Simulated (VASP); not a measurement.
# TlBi (Pm-3m) in VASP: further runs

One crystal, TlBi, is run at these levels: PBEsol; tasks: single point.

All numbers are computed with VASP 6.6.1; they aren't measurements. Logs are shortened: lines on timing, memory, paths and dates and some standing lists are left out, and cuts for length are marked.

## Step 1: The structure

Symmetry: Pm-3m, No. 221, cubic system. Conventional cell: a = 3.992 Å, b = 3.992 Å, c = 3.992 Å, α = 90.00°, β = 90.00°, γ = 90.00°. Tl (site symmetry m-3m) has 8 Bi at 3.46 Å as nearest neighbours. Around Bi (site symmetry m-3m) lie 8 Tl at 3.46 Å.

The cell comes from a database or a generator and needn't be the stable form of this composition.

## Step 2: Single point, PBEsol

INCAR

```
SYSTEM = TlBi
PREC     = Accurate       ! precision mode
ENCUT    = 520            ! plane-wave cutoff, eV
EDIFF    = 1E-6           ! SCF threshold, eV
ISMEAR   = -1             ! smearing method
SIGMA    = 0.2            ! smearing width, eV
LREAL    = .False.        ! projectors in reciprocal space
LASPH    = .True.         ! aspherical terms in the spheres
NELM     = 100            ! most SCF steps
ALGO     = Normal         ! electronic algorithm
ISIF     = 2              ! what is computed and relaxed
LWAVE    = .False.        ! write WAVECAR
LCHARG   = .False.        ! write CHGCAR
GGA      = PS             ! functional
NBANDS   = 21             ! bands
```

KPOINTS

```
Automatic mesh
0
Gamma
  5 5 5
  0 0 0
```

POSCAR

```
TlBi
1.0
    3.9917100000      0.0000000000      0.0000000000
    0.0000000000      3.9917100000      0.0000000000
    0.0000000000      0.0000000000      3.9917100000
Tl Bi
1 1
Direct
    0.0000000000      0.0000000000      0.0000000000
    0.5000000000      0.5000000000      0.5000000000
```

Potentials or basis: VASP PAW PBE potentials, release 64 (Tl_d, Bi_d).

Started as:

```
cat potpaw_PBE.64/Tl_d/POTCAR potpaw_PBE.64/Bi_d/POTCAR > POTCAR
mpirun -np 1 vasp_std > vasp.out
```

OUTCAR:

```text
SYSTEM = TlBi
   PREC = Accurate
   ENCUT = 520
   EDIFF = 1E-6
   ISMEAR = -1
   LREAL = .False.
   LASPH = .True.
   NELM = 100
   ISIF = 2
   GGA = PS

 ion  position               nearest neighbor table
   1  0.000  0.000  0.000-   2 3.46   2 3.46   2 3.46   2 3.46   2 3.46   2 3.46   2 3.46   2 3.46

   2  0.500  0.500  0.500-   1 3.46   1 3.46   1 3.46   1 3.46   1 3.46   1 3.46   1 3.46   1 3.46

  LATTYP: Found a simple cubic cell.
 ALAT       =     3.9917100000

  Lattice vectors:

 A1 = (   3.9917100000,   0.0000000000,   0.0000000000)
 A2 = (   0.0000000000,   3.9917100000,   0.0000000000)
 A3 = (   0.0000000000,   0.0000000000,   3.9917100000)

Analysis of symmetry for initial positions (statically):
=====================================================================
 Subroutine PRICEL returns:
 Original cell was already a primitive cell.

 Routine SETGRP: Setting up the symmetry group for a
 simple cubic supercell.

 Subroutine GETGRP returns: Found 48 space group operations
 (whereof 48 operations were pure point group operations)
 out of a pool of 48 trial point group operations.

The static configuration has the point symmetry O_h .

Analysis of symmetry for dynamics (positions and initial velocities):
=====================================================================
 Subroutine PRICEL returns:
 Original cell was already a primitive cell.

 Routine SETGRP: Setting up the symmetry group for a
 simple cubic supercell.

 Subroutine GETGRP returns: Found 48 space group operations
 (whereof 48 operations were pure point group operations)
 out of a pool of 48 trial point group operations.

The dynamic configuration has the point symmetry O_h .

 Subroutine INISYM returns: Found 48 space group operations
 (whereof 48 operations are pure point group operations),
 and found     1 'primitive' translations

----------------------------------------------------------------------------------------

                                     Primitive cell

  volume of cell :      63.6029

  direct lattice vectors                    reciprocal lattice vectors
     3.991710000  0.000000000  0.000000000     0.250519201  0.000000000  0.000000000
     0.000000000  3.991710000  0.000000000     0.000000000  0.250519201  0.000000000
     0.000000000  0.000000000  3.991710000     0.000000000  0.000000000  0.250519201

  length of vectors
     3.991710000  3.991710000  3.991710000     0.250519201  0.250519201  0.250519201

  position of ions in fractional coordinates (direct lattice)
     0.000000000  0.000000000  0.000000000
     0.500000000  0.500000000  0.500000000

  ion indices of the primitive-cell ions
   primitive index   ion index
                 1           1
                 2           2

----------------------------------------------------------------------------------------

 KPOINTS: Automatic mesh

Automatic generation of k-mesh.
 Grid dimensions read from file:
 generate k-points for:    5    5    5

 Generating k-lattice:

  Cartesian coordinates                     Fractional coordinates (reciprocal lattice)
     0.050103840  0.000000000  0.000000000     0.200000000  0.000000000  0.000000000
     0.000000000  0.050103840  0.000000000     0.000000000  0.200000000  0.000000000
     0.000000000  0.000000000  0.050103840     0.000000000  0.000000000  0.200000000

  Length of vectors
     0.050103840  0.050103840  0.050103840

  Shift w.r.t. Gamma in fractional coordinates (k-lattice)
     0.000000000  0.000000000  0.000000000

 Subroutine IBZKPT returns following result:
 ===========================================

 Found     10 irreducible k-points:

 Following reciprocal coordinates:
            Coordinates               Weight
  0.000000  0.000000  0.000000      1.000000
  0.200000  0.000000  0.000000      6.000000
  0.400000  0.000000  0.000000      6.000000
  0.200000  0.200000  0.000000     12.000000
  0.400000  0.200000  0.000000     24.000000
  0.400000  0.400000  0.000000     12.000000
  0.200000  0.200000  0.200000      8.000000
  0.400000  0.200000  0.200000     24.000000
  0.400000  0.400000  0.200000     24.000000
  0.400000  0.400000  0.400000      8.000000
   k-points           NKPTS =     10   k-points in BZ     NKDIM =     10   number of bands    NBANDS=     21
   number of dos      NEDOS =    301   number of ions     NIONS =      2
   total plane-waves  NPLWV =  27000
   dimension x,y,z NGX =    30 NGY =   30 NGZ =   30
   dimension x,y,z NGXF=    60 NGYF=   60 NGZF=   60
   ions per type =               1   1
   NGX,Y,Z   is equivalent  to a cutoff of  12.49, 12.49, 12.49 a.u.
   NGXF,Y,Z  is equivalent  to a cutoff of  24.99, 24.99, 24.99 a.u.
 SYSTEM =  TlBi
   PREC   = accura    normal or accurate (medium, high low for compatibility)
   ISTART =      0    job   : 0-new  1-cont  2-samecut
   ICHARG =      2    charge: 1-file 2-atom 10-const
   ISPIN  =      1    spin polarized calculation?
   LNONCOLLINEAR =      F non collinear calculations
   LSORBIT =      F    spin-orbit coupling
   LASPH  =      T    aspherical Exc in radial PAW
   ENCUT  =  520.0 eV  38.22 Ry    6.18 a.u.   7.42  7.42  7.42*2*pi/ulx,y,z
   NELM   =    100;   NELMIN=  2; NELMDL= -5     # of ELM steps
   EDIFF  = 0.1E-05   stopping-criterion for ELM
   LREAL  =      F    real-space projection
   EDIFFG = 0.1E-04   stopping-criterion for IOM
   NSW    =      0    number of steps for IOM
   IBRION =     -1    ionic relax: 0-MD 1-quasi-New 2-CG
   NFREE  =      0    steps in history (QN), initial steepest desc. (CG)
   ISIF   =      2    stress and relaxation
   ISYM   =      2    0-nonsym 1-usesym 2-fastsym
   POTIM  = 0.5000    time-step for ionic-motion
   TEBEG  =    0.0;   TEEND  =   0.0 temperature during run
   PSTRESS=    0.0 pullay stress
   NELECT =      28.0000    total number of electrons
   NUPDOWN=      -1.0000    fix difference up-down
   EMIN   =  10.00;   EMAX   =-10.00  energy-range for DOS
   EFERMI =   0.00;   METHOD = LEGACY
   ISMEAR =    -1;   SIGMA  =   0.20  broadening in eV -4-tet -1-fermi 0-gaus
   EFERMI_NEDOS =   21; number of points for ismear=-14 and -15
   IALGO  =     38    algorithm
   IMIX   =      4    mixing-type and parameters
     AMIX     =   0.40;   BMIX     =  1.00
     AMIX_MAG =   1.60;   BMIX_MAG =  1.00
  volume/ion in A,a.u.               =      31.80       214.61
  Fermi-wavevector in a.u.,A,eV,Ry     =   1.245380  2.353427 21.102244  1.550971
  Thomas-Fermi vector in A             =   2.379605
   LORBIT       =      0    0 simple, 1 ext, 2 COOP (PROOUT), +10 PAW based schemes
   GGA     = PS    functional components
   LHFCALC =     F    Hartree Fock is set to
   AEXX    =    0.0000 exact exchange contribution
   IVDW    =     0    specifies the selected vdW correction
   LEPSILON=     F    determine dielectric tensor
   LRPA    =     F    only Hartree local field effects (RPA)
 non-spin polarized calculation
  energy-cutoff  :      520.00
  volume of cell :       63.60
 maximum number of plane-waves:      1743
 NGX is ok and might be reduce to    30
   NGX = 15   NGY = 15   NGZ = 15

 number of electron      28.0000023 magnetization

 Free energy of the ion-electron system (eV)
  ---------------------------------------------------
  ext. energy  EPLUGINS =         0.00000000
  ---------------------------------------------------
  free energy    TOTEN  =        -6.80199465 eV

  energy without entropy =       -6.57371556  energy(sigma->0) =       -6.68785510

 E-fermi :   6.2369     XC(G=0): -10.0960

 val. band max:        6.2063835583   @ k =   0.4000   0.4000   0.2000
 cond. band min:       6.3023534873   @ k =   0.4000   0.2000   0.0000
 fundamental gap:      0.0959699290
 Fermi energy:         6.2369432694

 k-point     1 :       0.0000    0.0000    0.0000
  band No.  band energies     occupation
      1     -16.4306      2.00000
      2     -16.4306      2.00000
      3     -16.4020      2.00000
      4     -16.4020      2.00000
      5     -16.4020      2.00000
      6      -5.7240      2.00000
[... 13 lines left out ...]
     20      13.9439      0.00000
     21      17.6246      0.00000

 k-point     2 :       0.2000    0.0000    0.0000
  band No.  band energies     occupation
      1     -16.4300      2.00000
      2     -16.4176      2.00000
      3     -16.4055      2.00000
      4     -16.4055      2.00000
      5     -16.4015      2.00000
      6      -5.4380      2.00000
[... 13 lines left out ...]
     20      13.2703      0.00000
     21      15.8647      0.00000

 k-point     3 :       0.4000    0.0000    0.0000
  band No.  band energies     occupation
      1     -16.4290      2.00000
      2     -16.4111      2.00000
      3     -16.4111      2.00000
      4     -16.4007      2.00000
      5     -16.3968      2.00000
      6      -4.9987      2.00000
[... 13 lines left out ...]
     20      14.0185      0.00000
     21      17.4095      0.00000

 k-point     4 :       0.2000    0.2000    0.0000
  band No.  band energies     occupation
      1     -16.4234      2.00000
      2     -16.4108      2.00000
      3     -16.4095      2.00000
      4     -16.4054      2.00000
      5     -16.4048      2.00000
      6      -5.2932      2.00000
[... 13 lines left out ...]
     20      14.0449      0.00000
     21      15.4158      0.00000

 k-point     5 :       0.4000    0.2000    0.0000
  band No.  band energies     occupation
      1     -16.4206      2.00000
      2     -16.4159      2.00000
      3     -16.4110      2.00000
      4     -16.4045      2.00000
      5     -16.3919      2.00000
      6      -5.2031      2.00000
[... 13 lines left out ...]
     20      15.6279      0.00000
     21      16.6575      0.00000

 k-point     6 :       0.4000    0.4000    0.0000
  band No.  band energies     occupation
      1     -16.4236      2.00000
      2     -16.4123      2.00000
      3     -16.4110      2.00000
      4     -16.4107      2.00000
      5     -16.3784      2.00000
      6      -5.3553      2.00000
[... 13 lines left out ...]
     20      15.4721      0.00000
     21      15.5391      0.00000

 k-point     7 :       0.2000    0.2000    0.2000
  band No.  band energies     occupation
      1     -16.4104      2.00000
      2     -16.4104      2.00000
      3     -16.4091      2.00000
      4     -16.4090      2.00000
      5     -16.4090      2.00000
      6      -5.2393      2.00000
[... 13 lines left out ...]
     20      14.1327      0.00000
     21      17.5756      0.00000

 k-point     8 :       0.4000    0.2000    0.2000
  band No.  band energies     occupation
      1     -16.4160      2.00000
      2     -16.4150      2.00000
      3     -16.4097      2.00000
      4     -16.4085      2.00000
      5     -16.3893      2.00000
      6      -5.2108      2.00000
[... 13 lines left out ...]
     20      15.4856      0.00000
     21      16.1548      0.00000

 k-point     9 :       0.4000    0.4000    0.2000
  band No.  band energies     occupation
      1     -16.4228      2.00000
      2     -16.4149      2.00000
      3     -16.4149      2.00000
      4     -16.3992      2.00000
      5     -16.3782      2.00000
      6      -5.2545      2.00000
[... 13 lines left out ...]
     20      17.1816      0.00000
     21      17.9980      0.00000

 k-point    10 :       0.4000    0.4000    0.4000
  band No.  band energies     occupation
      1     -16.4218      2.00000
      2     -16.4212      2.00000
      3     -16.4212      2.00000
      4     -16.3778      2.00000
      5     -16.3778      2.00000
      6      -5.0972      2.00000
[... 13 lines left out ...]
     20      19.7764      0.00000
     21      19.7764      0.00000

------------------------ aborting loop because EDIFF is reached ----------------------------------------

  FORCE on cell =-STRESS in cart. coord.  units (eV):
  Direction    XX          YY          ZZ          XY          YZ          ZX
  --------------------------------------------------------------------------------------
  -------------------------------------------------------------------------------------
  Total       -0.9710528     -0.9710528     -0.9710528     -0.0000000     -0.0000000      0.0000000
  in kB      -24.4611283    -24.4611283    -24.4611283     -0.0000000     -0.0000000      0.0000000
  external PRESSURE =     -24.4611283 kB  Pullay stress =       0.0000000 kB

 VOLUME and BASIS-vectors are now :
 -----------------------------------------------------------------------------
  energy-cutoff  :      520.00
  volume of cell :       63.60
      direct lattice vectors                 reciprocal lattice vectors
     3.991710000  0.000000000  0.000000000     0.250519201  0.000000000  0.000000000
     0.000000000  3.991710000  0.000000000     0.000000000  0.250519201  0.000000000
     0.000000000  0.000000000  3.991710000     0.000000000  0.000000000  0.250519201

 POSITION                                       TOTAL-FORCE (eV/Angst)
 -----------------------------------------------------------------------------------
      0.00000      0.00000      0.00000         0.000000      0.000000      0.000000
      1.99585      1.99585      1.99585         0.000000      0.000000      0.000000
 -----------------------------------------------------------------------------------
    total drift:                                0.000000      0.000000      0.000000

  FREE ENERGIE OF THE ION-ELECTRON SYSTEM (eV)
  ---------------------------------------------------
  free  energy   TOTEN  =        -6.8019946482 eV

  energy  without entropy=       -6.5737155568  energy(sigma->0) =       -6.68785510
```

Wall time 9.6 s (1 thread of Intel Xeon Platinum 8259CL at 2.50GHz (Skylake/Cascade Lake), shared host); peak memory 0.17 GiB.

Results:

```
Free energy            : -6.8020 eV
Pressure               : -2.4 GPa
Band gap on the k mesh : none (metal or under the smearing width)
```

Caveat: the PAW data sets were made with another functional, which shifts forces and pressure a little; spin-orbit coupling is left out, which moves the levels of the heavy elements.

## Step 3: Single point, PBEsol

INCAR

```
  ALGO = Normal
  EDIFF = 1E-6
  ENCUT = 520
  GGA = PS
  ISIF = 2
  ISMEAR = -1
  LASPH = True
  LCHARG = True
  LELF = True
  LREAL = False
  LVHAR = True
  LWAVE = False
  NBANDS = 21
  NELM = 100
  PREC = Accurate
  SIGMA = 0.2
```

KPOINTS

```
k-points
0
Gamma
  5 5 5
```

POSCAR, as its differences from that of step 2:

```diff
@@ -8,3 +8,3 @@
 Direct
-    0.0000000000      0.0000000000      0.0000000000
+    0.0000000000     -0.0050103840      0.0000000000
     0.5000000000      0.5000000000      0.5000000000
```

Potentials or basis: VASP PAW PBE potentials, release 64 (Tl_d, Bi_d).

Started as:

```
cat potpaw_PBE.64/Tl_d/POTCAR potpaw_PBE.64/Bi_d/POTCAR > POTCAR
mpirun -np 1 vasp_std > vasp.out
```

Wall time 16 s (1 thread of Intel Xeon Platinum 8259CL at 2.50GHz (Skylake/Cascade Lake), shared host); peak memory 0.18 GiB.

The run converged. Its results:

- Free energy: -6.8018 eV
- Pressure: -2.4 GPa
- Largest force: 0.022 eV/Å
- Band gap on the k mesh: none (metal or under the smearing width)

Forces in eV/Å, atoms in the order of the input:
```
Tl   0.000  0.022  0.000
Bi   0.000 -0.022  0.000
```

Levels at points of the mesh, in eV from the Fermi level:
```tsv
k point	band 10	band 11	band 12	band 13	band 14	band 15	band 16	band 17
(0.00, 0.00, 0.00)	-11.08	-11.08	-4.59	-0.35	-0.35	-0.35	4.90	4.91
```

Caveat: the PAW data sets were made with another functional, which shifts forces and pressure a little; spin-orbit coupling is left out, which moves the levels of the heavy elements.
